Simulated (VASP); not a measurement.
# Sc3SnB (Pm-3m) in VASP: a series of runs, part 2 of 2

VASP 6.6.1. The steps go on from the part before.

### 3 Single point, PBEsol

This run uses another cell than the first one, of 17.57 Å³/atom.

Input file INCAR:

```
ALGO = Normal
EDIFF = 1E-6
ENCUT = 520
GGA = PS
ISIF = 2
ISMEAR = -1
LASPH = T
LCHARG = T
LELF = T
LREAL = F
LVHAR = T
LWAVE = F
NBANDS = 33
NELM = 80
PREC = Accurate
SIGMA = 0.05
```

Input file KPOINTS:

```
k-points
0
Gamma
  5 5 5
```

Input file POSCAR:

```
Sc3SnB
1.0
    4.4457035246      0.0000000000      0.0000000000
    0.0000000000      4.4457035246      0.0000000000
    0.0000000000      0.0000000000      4.4457035246
Sc Sn B
3 1 1
Direct
    0.0000000000      0.5000000000      0.5000000000
    0.5000000000      0.0000000000      0.5000000000
    0.5000000000      0.5000000000      0.0000000000
    0.0000000000      0.0000000000      0.0000000000
    0.5000000000      0.5000000000      0.5000000000
```

Potentials or basis: VASP PAW PBE potentials, release 64 (Sc_sv, Sn_d, B).

Command:

```sh
$ cat potpaw_PBE.64/Sc_sv/POTCAR potpaw_PBE.64/Sn_d/POTCAR potpaw_PBE.64/B/POTCAR > POTCAR
$ mpirun -np 1 vasp_std > vasp.out
```

OUTCAR:

```text
EDIFF = 1E-6
   ENCUT = 520
   GGA = PS
   ISIF = 2
   ISMEAR = -1
   LASPH = T
   LREAL = F
   NELM = 80
   PREC = Accurate

 ion  position               nearest neighbor table
   1  0.000  0.500  0.500-   5 2.22   5 2.22   4 3.14   2 3.14   3 3.14   4 3.14   2 3.14   4 3.14
                             4 3.14   2 3.14   3 3.14   3 3.14   3 3.14   2 3.14
   2  0.500  0.000  0.500-   5 2.22   5 2.22   4 3.14   1 3.14   3 3.14   4 3.14   1 3.14   3 3.14
                             3 3.14   3 3.14   1 3.14   4 3.14   4 3.14   1 3.14
   3  0.500  0.500  0.000-   5 2.22   5 2.22   4 3.14   1 3.14   1 3.14   2 3.14   2 3.14   2 3.14
                             4 3.14   2 3.14   1 3.14   4 3.14   1 3.14   4 3.14
   4  0.000  0.000  0.000-   1 3.14   2 3.14   3 3.14   1 3.14   2 3.14   1 3.14   3 3.14   1 3.14
                             2 3.14   3 3.14   2 3.14   3 3.14
   5  0.500  0.500  0.500-   1 2.22   2 2.22   3 2.22   3 2.22   2 2.22   1 2.22

  LATTYP: Found a simple cubic cell.
 ALAT       =     4.4457035246

  Lattice vectors:

 A1 = (   4.4457035246,   0.0000000000,   0.0000000000)
 A2 = (   0.0000000000,   4.4457035246,   0.0000000000)
 A3 = (   0.0000000000,   0.0000000000,   4.4457035246)

Analysis of symmetry for initial positions (statically):
=====================================================================
 Subroutine PRICEL returns:
 Original cell was already a primitive cell.

 Routine SETGRP: Setting up the symmetry group for a
 simple cubic supercell.

 Subroutine GETGRP returns: Found 48 space group operations
 (whereof 48 operations were pure point group operations)
 out of a pool of 48 trial point group operations.

The static configuration has the point symmetry O_h .

Analysis of symmetry for dynamics (positions and initial velocities):
=====================================================================
 Subroutine PRICEL returns:
 Original cell was already a primitive cell.

 Routine SETGRP: Setting up the symmetry group for a
 simple cubic supercell.
[... 116 lines left out ...]
     AMIX_MAG =   1.60;   BMIX_MAG =  1.00
  volume/ion in A,a.u.               =      17.57       118.59
  Fermi-wavevector in a.u.,A,eV,Ry     =   1.356618  2.563637 25.040342  1.840413
  Thomas-Fermi vector in A             =   2.483606
   LORBIT       =      0    0 simple, 1 ext, 2 COOP (PROOUT), +10 PAW based schemes
   GGA     = PS    functional components
   LHFCALC =     F    Hartree Fock is set to
   AEXX    =    0.0000 exact exchange contribution
   IVDW    =     0    specifies the selected vdW correction
   LEPSILON=     F    determine dielectric tensor
   LRPA    =     F    only Hartree local field effects (RPA)
 non-spin polarized calculation
  energy-cutoff  :      520.00
  volume of cell :       87.87
 maximum number of plane-waves:      2393
 NGX is ok and might be reduce to    36
   NGX = 17   NGY = 17   NGZ = 17

 number of electron      49.9999983 magnetization

 Free energy of the ion-electron system (eV)
  ---------------------------------------------------
  ext. energy  EPLUGINS =         0.00000000
  ---------------------------------------------------
  free energy    TOTEN  =       -33.96598019 eV

  energy without entropy =      -33.95395393  energy(sigma->0) =      -33.95996706

 E-fermi :   6.0921     XC(G=0): -11.1411

 val. band max:        6.0484247844   @ k =   0.2000   0.2000   0.0000
 cond. band min:       6.1387969069   @ k =   0.2000   0.0000   0.0000
 fundamental gap:      0.0903721225
 Fermi energy:         6.0921206005

 k-point     1 :       0.0000    0.0000    0.0000
  band No.  band energies     occupation
      1     -42.3874      2.00000
      2     -42.2815      2.00000
      3     -42.2815      2.00000
      4     -21.3480      2.00000
      5     -21.3480      2.00000
      6     -21.3480      2.00000
[... 349 lines left out ...]
     32       9.3836      0.00000
     33       9.3851      0.00000

------------------------ aborting loop because EDIFF is reached ----------------------------------------

  FORCE on cell =-STRESS in cart. coord.  units (eV):
  Direction    XX          YY          ZZ          XY          YZ          ZX
  --------------------------------------------------------------------------------------
  -------------------------------------------------------------------------------------
  Total        6.2630180      6.2630180      6.2630180     -0.0000000     -0.0000000      0.0000000
  in kB      114.2017483    114.2017483    114.2017483     -0.0000000     -0.0000000      0.0000000
  external PRESSURE =     114.2017483 kB  Pullay stress =       0.0000000 kB

 VOLUME and BASIS-vectors are now :
 -----------------------------------------------------------------------------
  energy-cutoff  :      520.00
  volume of cell :       87.87
      direct lattice vectors                 reciprocal lattice vectors
     4.445703525  0.000000000  0.000000000     0.224936277  0.000000000  0.000000000
     0.000000000  4.445703525  0.000000000     0.000000000  0.224936277  0.000000000
     0.000000000  0.000000000  4.445703525     0.000000000  0.000000000  0.224936277

 POSITION                                       TOTAL-FORCE (eV/Angst)
 -----------------------------------------------------------------------------------
      0.00000      2.22285      2.22285         0.000000      0.000000      0.000000
      2.22285      0.00000      2.22285         0.000000      0.000000      0.000000
      2.22285      2.22285      0.00000         0.000000      0.000000      0.000000
      0.00000      0.00000      0.00000         0.000000      0.000000      0.000000
      2.22285      2.22285      2.22285         0.000000      0.000000      0.000000
 -----------------------------------------------------------------------------------
    total drift:                                0.000000      0.000000      0.000000

  FREE ENERGIE OF THE ION-ELECTRON SYSTEM (eV)
  ---------------------------------------------------
  free  energy   TOTEN  =       -33.9659801931 eV

  energy  without entropy=      -33.9539539273  energy(sigma->0) =      -33.95996706
```

It took 28 s on 1 thread of Intel Xeon Platinum 8259CL at 2.50GHz (Skylake/Cascade Lake), shared host; peak memory 0.21 GiB.

Results:

```yaml
Free_energy: -33.9660 eV
Pressure: 11.4 GPa
Band_gap_on_the_k_mesh: zero (bands 25 and 26 overlap by 0.03 eV)
```

Levels at points of the mesh, in eV from the Fermi level:
| k point | band 21 | band 22 | band 23 | band 24 | band 25 | band 26 | band 27 | band 28 | band 29 | band 30 |
| --- | --- | --- | --- | --- | --- | --- | --- | --- | --- | --- |
| (0.00, 0.00, 0.00) | -0.71 | -0.71 | -0.63 | -0.63 | -0.07 | -0.07 | -0.07 | 2.80 | 2.80 | 2.80 |

Caveat: the cell stands under pressure; the PAW data sets were made with another functional, which shifts forces and pressure a little; spin-orbit coupling is left out, which moves the levels of the heavy elements.

### 4 Single point, PBEsol

This run uses another cell than the first one, of 18.34 Å³/atom.

Input file INCAR:

```
SYSTEM = Sc3SnB
PREC = Accurate ; ENCUT = 520
EDIFF = 1E-6 ; ISMEAR = -1
SIGMA = 0.05 ; LREAL = .False.
LASPH = .True. ; NELM = 100
ALGO = Normal ; ISIF = 2
LWAVE = .False. ; LCHARG = .False.
GGA = PS ; NBANDS = 33
```

Input file KPOINTS:

```
regular mesh
0
Gamma
  5 5 5
  0 0 0
```

POSCAR, as its differences from that of step 3:

```diff
@@ -2,5 +2,5 @@
 1.0
-    4.4457035246      0.0000000000      0.0000000000
-    0.0000000000      4.4457035246      0.0000000000
-    0.0000000000      0.0000000000      4.4457035246
+    4.5092221567      0.0000000000      0.0000000000
+    0.0000000000      4.5092221567      0.0000000000
+    0.0000000000      0.0000000000      4.5092221567
 Sc Sn B
```

Command:

```sh
$ cat potpaw_PBE.64/Sc_sv/POTCAR potpaw_PBE.64/Sn_d/POTCAR potpaw_PBE.64/B/POTCAR > POTCAR
$ mpirun -np 1 vasp_std > vasp.out
```

Run time: 28 s. Hardware: 1 thread of Intel Xeon Platinum 8259CL at 2.50GHz (Skylake/Cascade Lake), shared host; peak memory 0.21 GiB.

Results (log left out):

* Free energy: -34.1772 eV
* Pressure: 6.3 GPa
* Band gap on the k mesh: zero (filled and empty bands touch)

Levels at points of the mesh, in eV from the Fermi level:
| k point | band 23 | band 24 | band 25 | band 26 | band 27 | band 28 |
| --- | --- | --- | --- | --- | --- | --- |
| (0.00, 0.00, 0.00) | -0.60 | -0.60 | -0.05 | -0.05 | -0.05 | 2.65 |

Caveat: the cell stands under pressure; the PAW data sets were made with another functional, which shifts forces and pressure a little; spin-orbit coupling is left out, which moves the levels of the heavy elements.

### 5 Summary

| cell | gap on the mesh (eV) | pressure (GPa) |
| --- | --- | --- |
| a = 4.380 Å, 5 atoms | none | 17.7 |
| a = 4.446 Å, 5 atoms | none | 11.4 |
| a = 4.509 Å, 5 atoms | none | 6.3 |

Alike in all rows: task single point; level PBEsol; potentials or basis VASP PAW PBE potentials, release 64 (Sc_sv, Sn_d, B); no spin polarisation; k mesh 5 × 5 × 5; cutoff (eV) 520; smearing fermi-dirac 0.05 eV.

Caveats: the cell stands under pressure; the PAW data sets were made with another functional, which shifts forces and pressure a little; spin-orbit coupling is left out, which moves the levels of the heavy elements.

Absolute energies hang on the potentials; compare differences alone.
